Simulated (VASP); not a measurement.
# Gap, carriers and strain in CdCl2 (R-3m), part 4 of 11

Aim: the gap of CdCl2, the masses at its band edges and their response to strain. The start is a cell from a database of measured crystal structures.

VASP 6.6.1, plane waves and PAW; the level of theory is named at each step.

So far, least gap on mesh and path (eV): step 3 (bands on a dense mesh, PBEsol) 3.39; step 5 (bands with spin-orbit coupling, PBEsol, spin-orbit coupling) 3.38.

The database entry behind the starting cell has ideal inner coordinates that were not refined, so it need not match the best structure at ambient conditions.

## (7) Dielectric tensor, Born charges and zone-centre modes

This step: PBEsol; plane waves and PAW (Cd, Cl) (VASP 6.6.1).

Perturbation theory gives the screening, the Born charges and the zone-centre modes; it wants a tight threshold.

The input, INCAR:

```
SYSTEM = CdCl2
PREC = Accurate
ENCUT = 400
EDIFF = 1E-08
NELM = 100
ISMEAR = 0
SIGMA = 0.02
LREAL = .FALSE.
ALGO = Normal
GGA = PS
NBANDS = 19
LORBIT = 11
LWAVE = .FALSE.
LCHARG = .FALSE.
KPAR = 4
IBRION = 8
LEPSILON = .TRUE.
```

The input, POSCAR:

```
CdCl2
1.0
    1.9250000420      1.1113992930      5.8200000000
   -1.9250000420      1.1113992930      5.8200000000
    0.0000000000     -2.2227985850      5.8200000000
Cd Cl
1 2
Direct
    0.0000000000      0.0000000000      0.0000000000
    0.2525217022      0.2525217022      0.2525217022
    0.7474782978      0.7474782978      0.7474782978
```

The input, KPOINTS:

```
Automatic mesh
0
Gamma
12 12 12
0 0 0
```

PAW data sets: Cd and Cl (PBE family, release 64).

Run with:

```console
mpirun -np 4 vasp_std
```

What it wrote:

```text
[... set-up lines as in an earlier step ...]
 entering main loop
       N       E                     dE             d eps       ncg     rms          rms(c)
DAV:   1     0.159800333939E+03    0.15980E+03   -0.11309E+04  7286   0.101E+03
DAV:   2     0.625216358992E+00   -0.15918E+03   -0.15432E+03  8723   0.268E+02
DAV:   3    -0.887494444144E+01   -0.95002E+01   -0.94701E+01  8408   0.678E+01
DAV:   4    -0.897369855154E+01   -0.98754E-01   -0.98720E-01  9263   0.724E+00
DAV:   5    -0.897499037826E+01   -0.12918E-02   -0.12918E-02  8865   0.789E-01    0.831E+00
DAV:   6    -0.845563287646E+01    0.51936E+00   -0.91369E-01  7987   0.139E+01    0.675E+00
DAV:   7    -0.841957405192E+01    0.36059E-01   -0.31773E-01  8325   0.432E+00    0.318E+00
DAV:   8    -0.841695574253E+01    0.26183E-02   -0.67516E-02  8120   0.313E+00    0.574E-01
DAV:   9    -0.841565111664E+01    0.13046E-02   -0.91281E-03  8207   0.136E+00    0.214E-01
DAV:  10    -0.841570813770E+01   -0.57021E-04   -0.79467E-04  8556   0.221E-01    0.413E-02
DAV:  11    -0.841570649888E+01    0.16388E-05   -0.10267E-04  8080   0.115E-01    0.220E-02
DAV:  12    -0.841571818495E+01   -0.11686E-04   -0.21357E-05  7576   0.397E-02    0.571E-03
DAV:  13    -0.841571845563E+01   -0.27068E-06   -0.23506E-06  9249   0.190E-02    0.448E-03
DAV:  14    -0.841571886385E+01   -0.40822E-06   -0.55169E-07  7396   0.560E-03    0.224E-03
DAV:  15    -0.841571884409E+01    0.19757E-07   -0.30767E-08  7328   0.187E-03    0.712E-04
DAV:  16    -0.841571883048E+01    0.13607E-07   -0.12522E-08  5964   0.695E-04    0.319E-04
DAV:  17    -0.841571883382E+01   -0.33360E-08   -0.18239E-09  5959   0.312E-04
   1 F= -.84157188E+01 E0= -.84157188E+01  d E =-.537742E-21
 Linear response reoptimize wavefunctions to high precision
DAV:   1    -0.841571883371E+01    0.10823E-09   -0.35371E-10  5007   0.173E-04
DAV:   2    -0.841571883372E+01   -0.11369E-10   -0.26502E-11  3858   0.414E-05
 Linear response G [H, r] |phi>, progress :
  Direction:   1
       N       E                     dE             d eps       ncg     rms
RMM:   1    -0.112220003163E+03   -0.11222E+03    0.69702E+00 14458   0.825E+01
RMM:   2    -0.106534159259E+03    0.56858E+01   -0.82478E+00 12293   0.192E+01
RMM:   3    -0.106609294342E+03   -0.75135E-01   -0.17176E-01 12132   0.268E+00
RMM:   4    -0.106611750489E+03   -0.24561E-02   -0.33203E-03 12864   0.359E-01
RMM:   5    -0.106611794009E+03   -0.43521E-04   -0.13647E-04 13139   0.602E-02
RMM:   6    -0.106611794734E+03   -0.72496E-06   -0.21688E-05 13280   0.106E-02
RMM:   7    -0.106611794586E+03    0.14822E-06   -0.15848E-05 13361   0.204E-03
RMM:   8    -0.106611794614E+03   -0.28077E-07   -0.13538E-05 12556   0.458E-04
RMM:   9    -0.106611794589E+03    0.25056E-07   -0.17058E-05  8724   0.172E-04
RMM:  10    -0.106611794584E+03    0.51367E-08   -0.26294E-05  6986   0.134E-04
RMM:  11    -0.106611794212E+03    0.37220E-06   -0.35454E-05  6620   0.130E-04
RMM:  12    -0.106611793790E+03    0.42134E-06   -0.16873E-05  6223   0.131E-04
RMM:  13    -0.106611793888E+03   -0.98008E-07    0.44338E-06  5957   0.131E-04
 Linear response G [H, r] |phi>, progress :
  Direction:   2
       N       E                     dE             d eps       ncg     rms
RMM:   1    -0.109370169883E+03   -0.10937E+03    0.36419E+01 14367   0.825E+01
RMM:   2    -0.104503767371E+03    0.48664E+01   -0.82742E+00 12355   0.191E+01
RMM:   3    -0.104565493507E+03   -0.61726E-01   -0.16484E-01 12093   0.260E+00
RMM:   4    -0.104567266946E+03   -0.17734E-02   -0.30203E-03 12895   0.353E-01
RMM:   5    -0.104567306047E+03   -0.39101E-04   -0.88040E-05 13175   0.574E-02
RMM:   6    -0.104567305628E+03    0.41893E-06    0.14967E-05 13239   0.995E-03
RMM:   7    -0.104567305261E+03    0.36713E-06    0.21158E-05 13362   0.190E-03
RMM:   8    -0.104567304618E+03    0.64335E-06    0.24233E-05 12503   0.434E-04
RMM:   9    -0.104567305282E+03   -0.66386E-06    0.20786E-05  8632   0.171E-04
RMM:  10    -0.104567305418E+03   -0.13577E-06    0.20832E-05  6836   0.139E-04
RMM:  11    -0.104567305472E+03   -0.54754E-07    0.22804E-05  6557   0.137E-04
RMM:  12    -0.104567305426E+03    0.46471E-07    0.20982E-05  6209   0.138E-04
RMM:  13    -0.104567305279E+03    0.14707E-06    0.25631E-05  5940   0.138E-04
 Linear response G [H, r] |phi>, progress :
  Direction:   3
       N       E                     dE             d eps       ncg     rms
RMM:   1    -0.113517290223E+03   -0.11352E+03   -0.40791E+00 14012   0.824E+01
RMM:   2    -0.105736681282E+03    0.77806E+01   -0.78428E+00 12325   0.191E+01
RMM:   3    -0.105817230549E+03   -0.80549E-01   -0.14823E-01 12109   0.253E+00
RMM:   4    -0.105819278966E+03   -0.20484E-02   -0.26280E-03 12992   0.336E-01
RMM:   5    -0.105819313667E+03   -0.34701E-04   -0.10217E-04 13240   0.565E-02
RMM:   6    -0.105819315248E+03   -0.15808E-05   -0.37795E-06 13391   0.103E-02
RMM:   7    -0.105819315273E+03   -0.24777E-07    0.39973E-07 13469   0.202E-03
RMM:   8    -0.105819315265E+03    0.75306E-08    0.24356E-06 12718   0.479E-04
RMM:   9    -0.105819315230E+03    0.34873E-07    0.48354E-06  8719   0.189E-04
RMM:  10    -0.105819315225E+03    0.49691E-08    0.76264E-06  7162   0.150E-04
RMM:  11    -0.105819315229E+03   -0.39319E-08    0.88627E-06  6574   0.145E-04
RMM:  12    -0.105819315235E+03   -0.60539E-08    0.14039E-05  6206   0.145E-04
RMM:  13    -0.105819315237E+03   -0.10919E-08    0.93825E-06  5954   0.145E-04
 Linear response to external field (no local field effect), progress :
  Direction:   1
       N       E                     dE             d eps       ncg     rms          rms(c)
RMM:   1    -0.630545746855E+00   -0.63055E+00   -0.23418E+00 13660   0.353E+00
RMM:   2    -0.653052479735E+00   -0.22507E-01   -0.12483E-02 12291   0.597E-01
RMM:   3    -0.653300127629E+00   -0.24765E-03   -0.24295E-04 12204   0.731E-02
RMM:   4    -0.653305856683E+00   -0.57291E-05   -0.65255E-06 12548   0.119E-02
RMM:   5    -0.653305982627E+00   -0.12594E-06   -0.25730E-07 12731   0.198E-03
RMM:   6    -0.653305987270E+00   -0.46427E-08   -0.14167E-08 10823   0.360E-04
 change of polarisation eV/A/(eV/A) component  1 :     1.307    -0.134    -0.063
 dielectric tensor                  component  1 :     4.165    -0.324    -0.152
 Linear response to external field (no local field effect), progress :
  Direction:   2
       N       E                     dE             d eps       ncg     rms          rms(c)
RMM:   1    -0.577990289156E+00   -0.57799E+00   -0.20543E+00 13795   0.346E+00
RMM:   2    -0.598350733586E+00   -0.20360E-01   -0.11536E-02 12323   0.593E-01
RMM:   3    -0.598543998300E+00   -0.19326E-03   -0.21503E-04 12322   0.734E-02
[...]
RMM:  10    -0.606070270417E+00   -0.29407E-05    0.16284E-06 32962   0.136E-03    0.373E-04
RMM:  11    -0.606069232089E+00    0.10383E-05    0.61007E-07 31064   0.530E-04    0.642E-05
RMM:  12    -0.606068416638E+00    0.81545E-06    0.57598E-07 25707   0.153E-04    0.372E-05
RMM:  13    -0.606067893134E+00    0.52350E-06    0.40770E-08 23663   0.782E-05    0.693E-06
 change of polarisation eV/A/(eV/A) component  2 :    -0.013     1.124    -0.000
 dielectric tensor                  component  2 :    -0.032     3.721    -0.000
 Linear response to external field, progress :
  Direction:   3
       N       E                     dE             d eps       ncg     rms          rms(c)
RMM:   1    -0.552950764448E+00   -0.55295E+00   -0.19318E+00 13878   0.341E+00
RMM:   2    -0.575216247548E+00   -0.22265E-01   -0.11436E-02 12471   0.578E-01    0.168E+00
RMM:   3    -0.448907216132E+00    0.12631E+00   -0.12780E-01 11843   0.163E+00    0.841E-01
RMM:   4    -0.443497605724E+00    0.54096E-02   -0.30613E-02 12257   0.879E-01    0.432E-01
RMM:   5    -0.454851758889E+00   -0.11354E-01   -0.56486E-03 12261   0.449E-01    0.104E-01
RMM:   6    -0.460128599966E+00   -0.52768E-02   -0.52358E-04 12700   0.128E-01    0.553E-02
RMM:   7    -0.462304280375E+00   -0.21757E-02   -0.15671E-04 12178   0.693E-02    0.177E-02
RMM:   8    -0.462389967083E+00   -0.85687E-04   -0.70696E-06 12448   0.141E-02    0.577E-03
RMM:   9    -0.462468659001E+00   -0.78692E-04   -0.47909E-06 12354   0.110E-02    0.191E-03
RMM:  10    -0.462442249719E+00    0.26409E-04   -0.30458E-06 12536   0.422E-03    0.992E-04
RMM:  11    -0.462447807385E+00   -0.55577E-05    0.12425E-07 12765   0.122E-03    0.179E-04
RMM:  12    -0.462444367460E+00    0.34399E-05    0.91802E-09 12699   0.463E-04    0.844E-05
RMM:  13    -0.462444124210E+00    0.24325E-06   -0.16784E-07 10383   0.116E-04    0.374E-05
RMM:  14    -0.462443327374E+00    0.79684E-06   -0.47819E-08  5767   0.441E-05    0.878E-06
 change of polarisation eV/A/(eV/A) component  3 :    -0.060    -0.001     0.844
 dielectric tensor                  component  3 :    -0.146    -0.002     3.045
 Linear response DOF=           4
 Linear response progress:
  Degree of freedom:   1/  4
       N       E                     dE             d eps       ncg     rms          rms(c)
RMM:   1    -0.432337854371E+00   -0.43234E+00   -0.21345E-01 30575   0.296E+00
RMM:   2    -0.432416509133E+00   -0.78655E-04   -0.23134E-03 28104   0.329E-01    0.104E-01
RMM:   3    -0.431793839538E+00    0.62267E-03   -0.97076E-05 31510   0.646E-02    0.559E-02
RMM:   4    -0.431147389997E+00    0.64645E-03   -0.55083E-05 31293   0.487E-02    0.112E-02
RMM:   5    -0.431044184416E+00    0.10321E-03   -0.15968E-06 29644   0.907E-03    0.298E-03
RMM:   6    -0.431061599358E+00   -0.17415E-04   -0.29937E-07 32026   0.335E-03    0.639E-04
RMM:   7    -0.431066498952E+00   -0.48996E-05   -0.24945E-08 32363   0.102E-03    0.941E-05
RMM:   8    -0.431065635658E+00    0.86329E-06    0.95795E-09 31446   0.175E-04    0.470E-05
RMM:   9    -0.431065948435E+00   -0.31278E-06   -0.99737E-09 32079   0.997E-05    0.147E-05
RMM:  10    -0.431065912924E+00    0.35512E-07   -0.49022E-09 33198   0.264E-05    0.856E-06
RMM:  11    -0.431065919274E+00   -0.63503E-08    0.10877E-08 32783   0.165E-05    0.196E-06
 first order change of Fermi-energy  -0.26542E-02
 force on displaced ion       1 direction 1 :  -3.788   0.000   0.000
 Born effective charge ion    1 direction 1 :   2.641   0.000   0.000
 Linear response progress:
  Degree of freedom:   2/  4
       N       E                     dE             d eps       ncg     rms          rms(c)
RMM:   1    -0.444019834302E+00   -0.44402E+00   -0.21429E-01 12660   0.295E+00
RMM:   2    -0.443846561567E+00    0.17327E-03   -0.22922E-03 11407   0.333E-01    0.132E-01
RMM:   3    -0.442836873279E+00    0.10097E-02   -0.28270E-04 13147   0.885E-02    0.834E-02
RMM:   4    -0.442060185659E+00    0.77669E-03   -0.97092E-05 13309   0.527E-02    0.359E-02
RMM:   5    -0.441675461275E+00    0.38472E-03   -0.47636E-05 12520   0.394E-02    0.985E-03
RMM:   6    -0.441746275672E+00   -0.70814E-04   -0.42923E-06 12216   0.118E-02    0.152E-03
RMM:   7    -0.441753532930E+00   -0.72573E-05   -0.60187E-08 13168   0.173E-03    0.758E-04
RMM:   8    -0.441754380248E+00   -0.84732E-06   -0.82568E-08 12213   0.118E-03    0.142E-04
RMM:   9    -0.441754701608E+00   -0.32136E-06    0.67279E-09 13339   0.255E-04    0.879E-05
RMM:  10    -0.441754834286E+00   -0.13268E-06   -0.66689E-09 12582   0.146E-04    0.238E-05
RMM:  11    -0.441754781521E+00    0.52765E-07    0.20896E-10 13193   0.319E-05    0.768E-06
RMM:  12    -0.441754802439E+00   -0.20918E-07    0.34552E-10 13242   0.156E-05    0.170E-06
RMM:  13    -0.441754795398E+00    0.70410E-08    0.14940E-09 10738   0.580E-06    0.112E-06
 first order change of Fermi-energy  -0.33208E-04
 force on displaced ion       1 direction 3 :   0.000  -0.000  -6.546
 Born effective charge ion    1 direction 3 :   0.000   0.000   1.531
 Linear response progress:
  Degree of freedom:   3/  4
       N       E                     dE             d eps       ncg     rms          rms(c)
RMM:   1    -0.190078505998E+00   -0.19008E+00    0.18989E-02 78601   0.242E+00
RMM:   2    -0.190134873201E+00   -0.56367E-04   -0.19587E-03 51846   0.311E-01    0.111E-01
RMM:   3    -0.190499798361E+00   -0.36493E-03   -0.71069E-05 54059   0.534E-02    0.622E-02
RMM:   4    -0.190910365007E+00   -0.41057E-03   -0.50408E-05 52505   0.379E-02    0.962E-03
RMM:   5    -0.190843511460E+00    0.66854E-04   -0.31286E-06 58142   0.993E-03    0.225E-03
RMM:   6    -0.190848742393E+00   -0.52309E-05   -0.60173E-08 59402   0.135E-03    0.123E-03
RMM:   7    -0.190860893762E+00   -0.12151E-04   -0.87796E-08 54169   0.111E-03    0.334E-04
RMM:   8    -0.190859983606E+00    0.91016E-06    0.59891E-08 60073   0.288E-04    0.771E-05
RMM:   9    -0.190858741685E+00    0.12419E-05    0.12523E-07 58018   0.154E-04    0.361E-05
RMM:  10    -0.190859281373E+00   -0.53969E-06   -0.34933E-09 56138   0.470E-05    0.104E-05
RMM:  11    -0.190859400006E+00   -0.11863E-06    0.87857E-09 58040   0.234E-05    0.386E-06
RMM:  12    -0.190859367144E+00    0.32862E-07    0.22685E-08 55185   0.757E-06    0.136E-06
RMM:  13    -0.190859354162E+00    0.12982E-07   -0.44398E-09 49197   0.522E-06    0.532E-07
RMM:  14    -0.190859360673E+00   -0.65111E-08   -0.83849E-09 32366   0.359E-06    0.238E-07
 first order change of Fermi-energy   0.15765E+00
 force on displaced ion       2 direction 1 :  -2.058  -0.004   0.000
 Born effective charge ion    2 direction 1 :  -1.320   0.001   0.000
 Linear response progress:
  Degree of freedom:   4/  4
       N       E                     dE             d eps       ncg     rms          rms(c)
RMM:   1    -0.213091973214E+00   -0.21309E+00    0.84128E-03 16539   0.239E+00
RMM:   2    -0.212116883358E+00    0.97509E-03   -0.20698E-03 11228   0.319E-01    0.164E-01
RMM:   3    -0.212227296316E+00   -0.11041E-03   -0.12061E-04 12268   0.620E-02    0.878E-02
RMM:   4    -0.212381557534E+00   -0.15426E-03   -0.37171E-05 12663   0.299E-02    0.243E-02
RMM:   5    -0.212396338753E+00   -0.14781E-04   -0.57296E-06 12551   0.129E-02    0.585E-03
RMM:   6    -0.212379786516E+00    0.16552E-04   -0.57903E-07 12476   0.317E-03    0.224E-03
RMM:   7    -0.212380683476E+00   -0.89696E-06   -0.15678E-07 12295   0.157E-03    0.423E-04
RMM:   8    -0.212383144684E+00   -0.24612E-05   -0.31629E-08 12201   0.670E-04    0.171E-04
RMM:   9    -0.212382738666E+00    0.40602E-06   -0.28711E-08 12406   0.264E-04    0.532E-05
RMM:  10    -0.212382587442E+00    0.15122E-06   -0.70123E-09 13061   0.658E-05    0.136E-05
RMM:  11    -0.212382660559E+00   -0.73117E-07   -0.52337E-08 11861   0.261E-05    0.516E-06
RMM:  12    -0.212382661433E+00   -0.87360E-09    0.22839E-09 12720   0.147E-05    0.127E-06
 first order change of Fermi-energy  -0.45627E+00
 force on displaced ion       2 direction 3 :   0.000  -0.000  -4.827
 Born effective charge ion    2 direction 3 :   0.000  -0.000  -0.765
 Born effective charges drift removed
 Linear response finished
```

The job ended after 24 min (4 MPI ranks of AMD EPYC 9R45, shared host; peak memory 7.1 GiB; 1.6 h of CPU time).

(Continued in part 5 of 11.)

[Lines on the potential files, build, host, timing and source positions are cut from VASP's logs without a mark.]

[Logs are printed without paths, hosts, clocks, repeated set-up lines and the standing remarks that a program may print on its own settings, such as how far it seeks lower states.]

[Hosts, paths, dates, database ids (printed as entryN), source tags and the programs' standing remarks are cut or masked in the printed files.]

[In band tables of VASP the shares of atoms and orbitals are scaled to a sum of 1 inside the atoms' spheres.]

[Gaps and slopes under strain along one axis are those of the sampled path and mesh points; where strain splits equal valleys, another of them can be the edge.]
